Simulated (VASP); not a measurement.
# HfOs (P4mm) in VASP: single point with PBEsol

Aim: the single point of HfOs with PBEsol.

All numbers are computed with VASP 6.6.1; they aren't measurements. Logs are shortened: lines on timing, memory, paths and dates and some standing lists are left out, and cuts for length are marked.

## Step 1: The cell of the first run

Symmetry: P4mm, No. 99, tetragonal system. The conventional cell has a = 3.239 Å, b = 3.239 Å, c = 3.239 Å, α = 90.00°, β = 90.00°, γ = 90.00°. Hf (site symmetry 4mm) has 8 Os at 2.77 to 2.84 Å and 6 Hf at 3.24 Å within 3.7 Å. Within 3.7 Å of Os (site symmetry 4mm) lie 8 Hf at 2.77 to 2.84 Å and 6 Os at 3.24 Å.

## Step 2: Single point, PBEsol (all Os atoms moved +0.062 Å, as atom 2 along Cartesian [0 1 0])

File INCAR:

```
SYSTEM = HfOs
PREC = Accurate
ENCUT = 520
EDIFF = 1E-7
ISMEAR = 0
SIGMA = 0.15
LREAL = .FALSE.
LASPH = .TRUE.
NELM = 80
ALGO = Fast
ISIF = 2
LWAVE = .FALSE.
LCHARG = .TRUE.
GGA = PS
LELF = .TRUE.
LVHAR = .TRUE.
NBANDS = 16
```

File KPOINTS:

```
regular mesh
0
G
  14 14 14
  0 0 0
```

File POSCAR:

```
HfOs
1.0
    3.2390000000      0.0000000000      0.0000000000
    0.0000000000      3.2390000000      0.0000000000
    0.0000000000      0.0000000000      3.2390000000
Hf Os
1 1
Direct
    0.0000000000      0.0000000000      0.0000000000
    0.5000000000      0.5192960790      0.5000000000
```

Potentials or basis: VASP PAW PBE potentials, release 64 (Hf_pv, Os).

Launch:

```sh
$ cat potpaw_PBE.64/Hf_pv/POTCAR potpaw_PBE.64/Os/POTCAR > POTCAR
$ mpirun -np 1 vasp_std > vasp.out
```

OUTCAR:

```text
SYSTEM = HfOs
   PREC = Accurate
   ENCUT = 520
   EDIFF = 1E-7
   ISMEAR = 0
   LREAL = .FALSE.
   LASPH = .TRUE.
   NELM = 80
   ISIF = 2
   GGA = PS

 ion  position               nearest neighbor table
   1  0.000  0.000  0.000-   2 2.77   2 2.77   2 2.77   2 2.77   2 2.84   2 2.84   2 2.84   2 2.84

   2  0.500  0.519  0.500-   1 2.77   1 2.77   1 2.77   1 2.77   1 2.84   1 2.84   1 2.84   1 2.84

  LATTYP: Found a simple cubic cell.
 ALAT       =     3.2390000000

  Lattice vectors:

 A1 = (   3.2390000000,   0.0000000000,   0.0000000000)
 A2 = (   0.0000000000,   3.2390000000,   0.0000000000)
 A3 = (   0.0000000000,   0.0000000000,   3.2390000000)

Analysis of symmetry for initial positions (statically):
=====================================================================
 Subroutine PRICEL returns:
 Original cell was already a primitive cell.

 Routine SETGRP: Setting up the symmetry group for a
 simple cubic supercell.

 Subroutine GETGRP returns: Found  8 space group operations
 (whereof  8 operations were pure point group operations)
 out of a pool of 48 trial point group operations.

The static configuration has the point symmetry C_4v.

Analysis of symmetry for dynamics (positions and initial velocities):
=====================================================================
 Subroutine PRICEL returns:
 Original cell was already a primitive cell.

 Routine SETGRP: Setting up the symmetry group for a
 simple cubic supercell.

 Subroutine GETGRP returns: Found  8 space group operations
 (whereof  8 operations were pure point group operations)
 out of a pool of 48 trial point group operations.

The dynamic configuration has the point symmetry C_4v.

 Subroutine INISYM returns: Found  8 space group operations
 (whereof  8 operations are pure point group operations),
 and found     1 'primitive' translations

----------------------------------------------------------------------------------------

                                     Primitive cell

  volume of cell :      33.9807

  direct lattice vectors                    reciprocal lattice vectors
     3.239000000  0.000000000  0.000000000     0.308737265  0.000000000  0.000000000
     0.000000000  3.239000000  0.000000000     0.000000000  0.308737265  0.000000000
     0.000000000  0.000000000  3.239000000     0.000000000  0.000000000  0.308737265

  length of vectors
     3.239000000  3.239000000  3.239000000     0.308737265  0.308737265  0.308737265

  position of ions in fractional coordinates (direct lattice)
     0.000000000  0.000000000  0.000000000
     0.500000000  0.519296079  0.500000000

  ion indices of the primitive-cell ions
[... 79 lines left out ...]
   IBRION =     -1    ionic relax: 0-MD 1-quasi-New 2-CG
   NFREE  =      0    steps in history (QN), initial steepest desc. (CG)
   ISIF   =      2    stress and relaxation
   ISYM   =      2    0-nonsym 1-usesym 2-fastsym
   POTIM  = 0.5000    time-step for ionic-motion
   TEBEG  =    0.0;   TEEND  =   0.0 temperature during run
   PSTRESS=    0.0 pullay stress
   NELECT =      18.0000    total number of electrons
   NUPDOWN=      -1.0000    fix difference up-down
   EMIN   =  10.00;   EMAX   =-10.00  energy-range for DOS
   EFERMI =   0.00;   METHOD = LEGACY
   ISMEAR =     0;   SIGMA  =   0.15  broadening in eV -4-tet -1-fermi 0-gaus
   EFERMI_NEDOS =   21; number of points for ismear=-14 and -15
   IALGO  =     68    algorithm
   IMIX   =      4    mixing-type and parameters
     AMIX     =   0.40;   BMIX     =  1.00
     AMIX_MAG =   1.60;   BMIX_MAG =  1.00
  volume/ion in A,a.u.               =      16.99       114.66
  Fermi-wavevector in a.u.,A,eV,Ry     =   1.324610  2.503150 23.872671  1.754592
  Thomas-Fermi vector in A             =   2.454132
   LORBIT       =      0    0 simple, 1 ext, 2 COOP (PROOUT), +10 PAW based schemes
   GGA     = PS    functional components
   LHFCALC =     F    Hartree Fock is set to
   AEXX    =    0.0000 exact exchange contribution
   IVDW    =     0    specifies the selected vdW correction
   LEPSILON=     F    determine dielectric tensor
   LRPA    =     F    only Hartree local field effects (RPA)
 non-spin polarized calculation
 RMM-DIIS sequential band-by-band and
 Gauss-broadening in eV      SIGMA  =   0.15
  energy-cutoff  :      520.00
  volume of cell :       33.98
 maximum number of plane-waves:       934
   NGX = 13   NGY = 13   NGZ = 13

 number of electron      18.0000002 magnetization

 Free energy of the ion-electron system (eV)
  ---------------------------------------------------
  ext. energy  EPLUGINS =         0.00000000
  ---------------------------------------------------
  free energy    TOTEN  =       -24.12511874 eV

  energy without entropy =      -24.12275289  energy(sigma->0) =      -24.12393581

 E-fermi :   6.9106     XC(G=0): -12.8711

 val. band max:        6.8490774643   @ k =   0.3571   0.0000   0.5000
 cond. band min:       6.9304436308   @ k =   0.1429   0.5000   0.4286
 fundamental gap:      0.0813661665
 Fermi energy:         6.9106279340

 k-point     1 :       0.0000    0.0000    0.0000
  band No.  band energies     occupation
      1     -23.3534      2.00000
      2     -23.3512      2.00000
      3     -23.3512      2.00000
      4      -2.0929      2.00000
      5       1.6054      2.00000
      6       1.6248      2.00000
[... 433 lines left out ...]
      3     -23.3401      2.00000
      4      -0.2771      2.00000
      5       2.4681      2.00000
      6       2.7139      2.00000
[... 8 lines left out ...]
     15      12.6111      0.00000
     16      19.7002      0.00000

 [... further k-points ...]

------------------------ aborting loop because EDIFF is reached ----------------------------------------

  FORCE on cell =-STRESS in cart. coord.  units (eV):
  Direction    XX          YY          ZZ          XY          YZ          ZX
  --------------------------------------------------------------------------------------
  -------------------------------------------------------------------------------------
  Total       -0.8112990     -0.8420926     -0.8112990      0.0000000      0.0000000      0.0000000
  in kB      -38.2523968    -39.7043058    -38.2523968      0.0000000      0.0000000      0.0000000
  external PRESSURE =     -38.7363665 kB  Pullay stress =       0.0000000 kB

 VOLUME and BASIS-vectors are now :
 -----------------------------------------------------------------------------
  energy-cutoff  :      520.00
  volume of cell :       33.98
      direct lattice vectors                 reciprocal lattice vectors
     3.239000000  0.000000000  0.000000000     0.308737265  0.000000000  0.000000000
     0.000000000  3.239000000  0.000000000     0.000000000  0.308737265  0.000000000
     0.000000000  0.000000000  3.239000000     0.000000000  0.000000000  0.308737265

 POSITION                                       TOTAL-FORCE (eV/Angst)
 -----------------------------------------------------------------------------------
      0.00000      0.00000      0.00000         0.000000      0.478373     -0.000000
      1.61950      1.68200      1.61950        -0.000000     -0.478373      0.000000
 -----------------------------------------------------------------------------------
    total drift:                                0.000000     -0.000113     -0.000000

  FREE ENERGIE OF THE ION-ELECTRON SYSTEM (eV)
  ---------------------------------------------------
  free  energy   TOTEN  =       -24.1251187400 eV

  energy  without entropy=      -24.1227528878  energy(sigma->0) =      -24.12393581
```

OSZICAR:

```text
N       E                     dE             d eps       ncg     rms          rms(c)
DAV:   1     0.682259712973E+02    0.68226E+02   -0.92668E+03  9216   0.108E+03
DAV:   2    -0.221195412612E+02   -0.90346E+02   -0.82125E+02 11080   0.285E+02
DAV:   3    -0.251119226311E+02   -0.29924E+01   -0.29471E+01 11736   0.388E+01
DAV:   4    -0.251378084765E+02   -0.25886E-01   -0.25879E-01 11144   0.436E+00
DAV:   5    -0.251381622237E+02   -0.35375E-03   -0.35373E-03 11936   0.417E-01    0.697E+01
RMM:   6    -0.243906593390E+02    0.74750E+00   -0.75065E-01  9290   0.574E+00    0.374E+01
RMM:   7    -0.242282573420E+02    0.16240E+00   -0.98476E-01 11788   0.633E+00    0.119E+01
RMM:   8    -0.241323474521E+02    0.95910E-01   -0.26916E-01  9678   0.410E+00    0.209E+00
RMM:   9    -0.241255295584E+02    0.68179E-02   -0.30894E-02 10041   0.191E+00    0.834E-01
RMM:  10    -0.241253041158E+02    0.22544E-03   -0.92337E-03 10896   0.514E-01    0.197E-01
RMM:  11    -0.241251257015E+02    0.17841E-03   -0.15307E-03 10633   0.354E-01    0.525E-01
RMM:  12    -0.241251209992E+02    0.47023E-05   -0.45438E-04 12400   0.137E-01    0.181E-01
RMM:  13    -0.241251220377E+02   -0.10385E-05   -0.41075E-05 11835   0.424E-02    0.163E-01
RMM:  14    -0.241251257771E+02   -0.37394E-05   -0.97636E-06 11795   0.206E-02    0.219E-01
RMM:  15    -0.241251183609E+02    0.74163E-05   -0.73824E-06 10340   0.221E-02    0.116E-02
RMM:  16    -0.241251187138E+02   -0.35296E-06   -0.13288E-06 10874   0.764E-03    0.139E-02
RMM:  17    -0.241251187400E+02   -0.26140E-07   -0.21453E-07  8920   0.289E-03
   1 F= -.24125119E+02 E0= -.24123936E+02  d E =-.236585E-02
```

It took 79 s on 1 thread of Intel Xeon Platinum 8259CL at 2.50GHz (Skylake/Cascade Lake), shared host; peak memory 0.28 GiB.

What came out:

| Quantity | Value |
| --- | --- |
| Free energy | -24.1251 eV |
| Pressure | -3.9 GPa |
| Largest force | 0.478 eV/Å |
| Band gap on the k mesh | zero (bands 9 and 10 overlap by 1.37 eV) |

Forces on the atoms (eV/Å):
```
Hf   0.000  0.478  0.000
Os   0.000 -0.478  0.000
```

Caveat: the cell differs from its parent crystal (all Os atoms moved +0.062 Å, as atom 2 along Cartesian [0 1 0]); the PAW data sets were made with another functional, which shifts forces and pressure a little; spin-orbit coupling is left out, which moves the levels of the heavy elements.
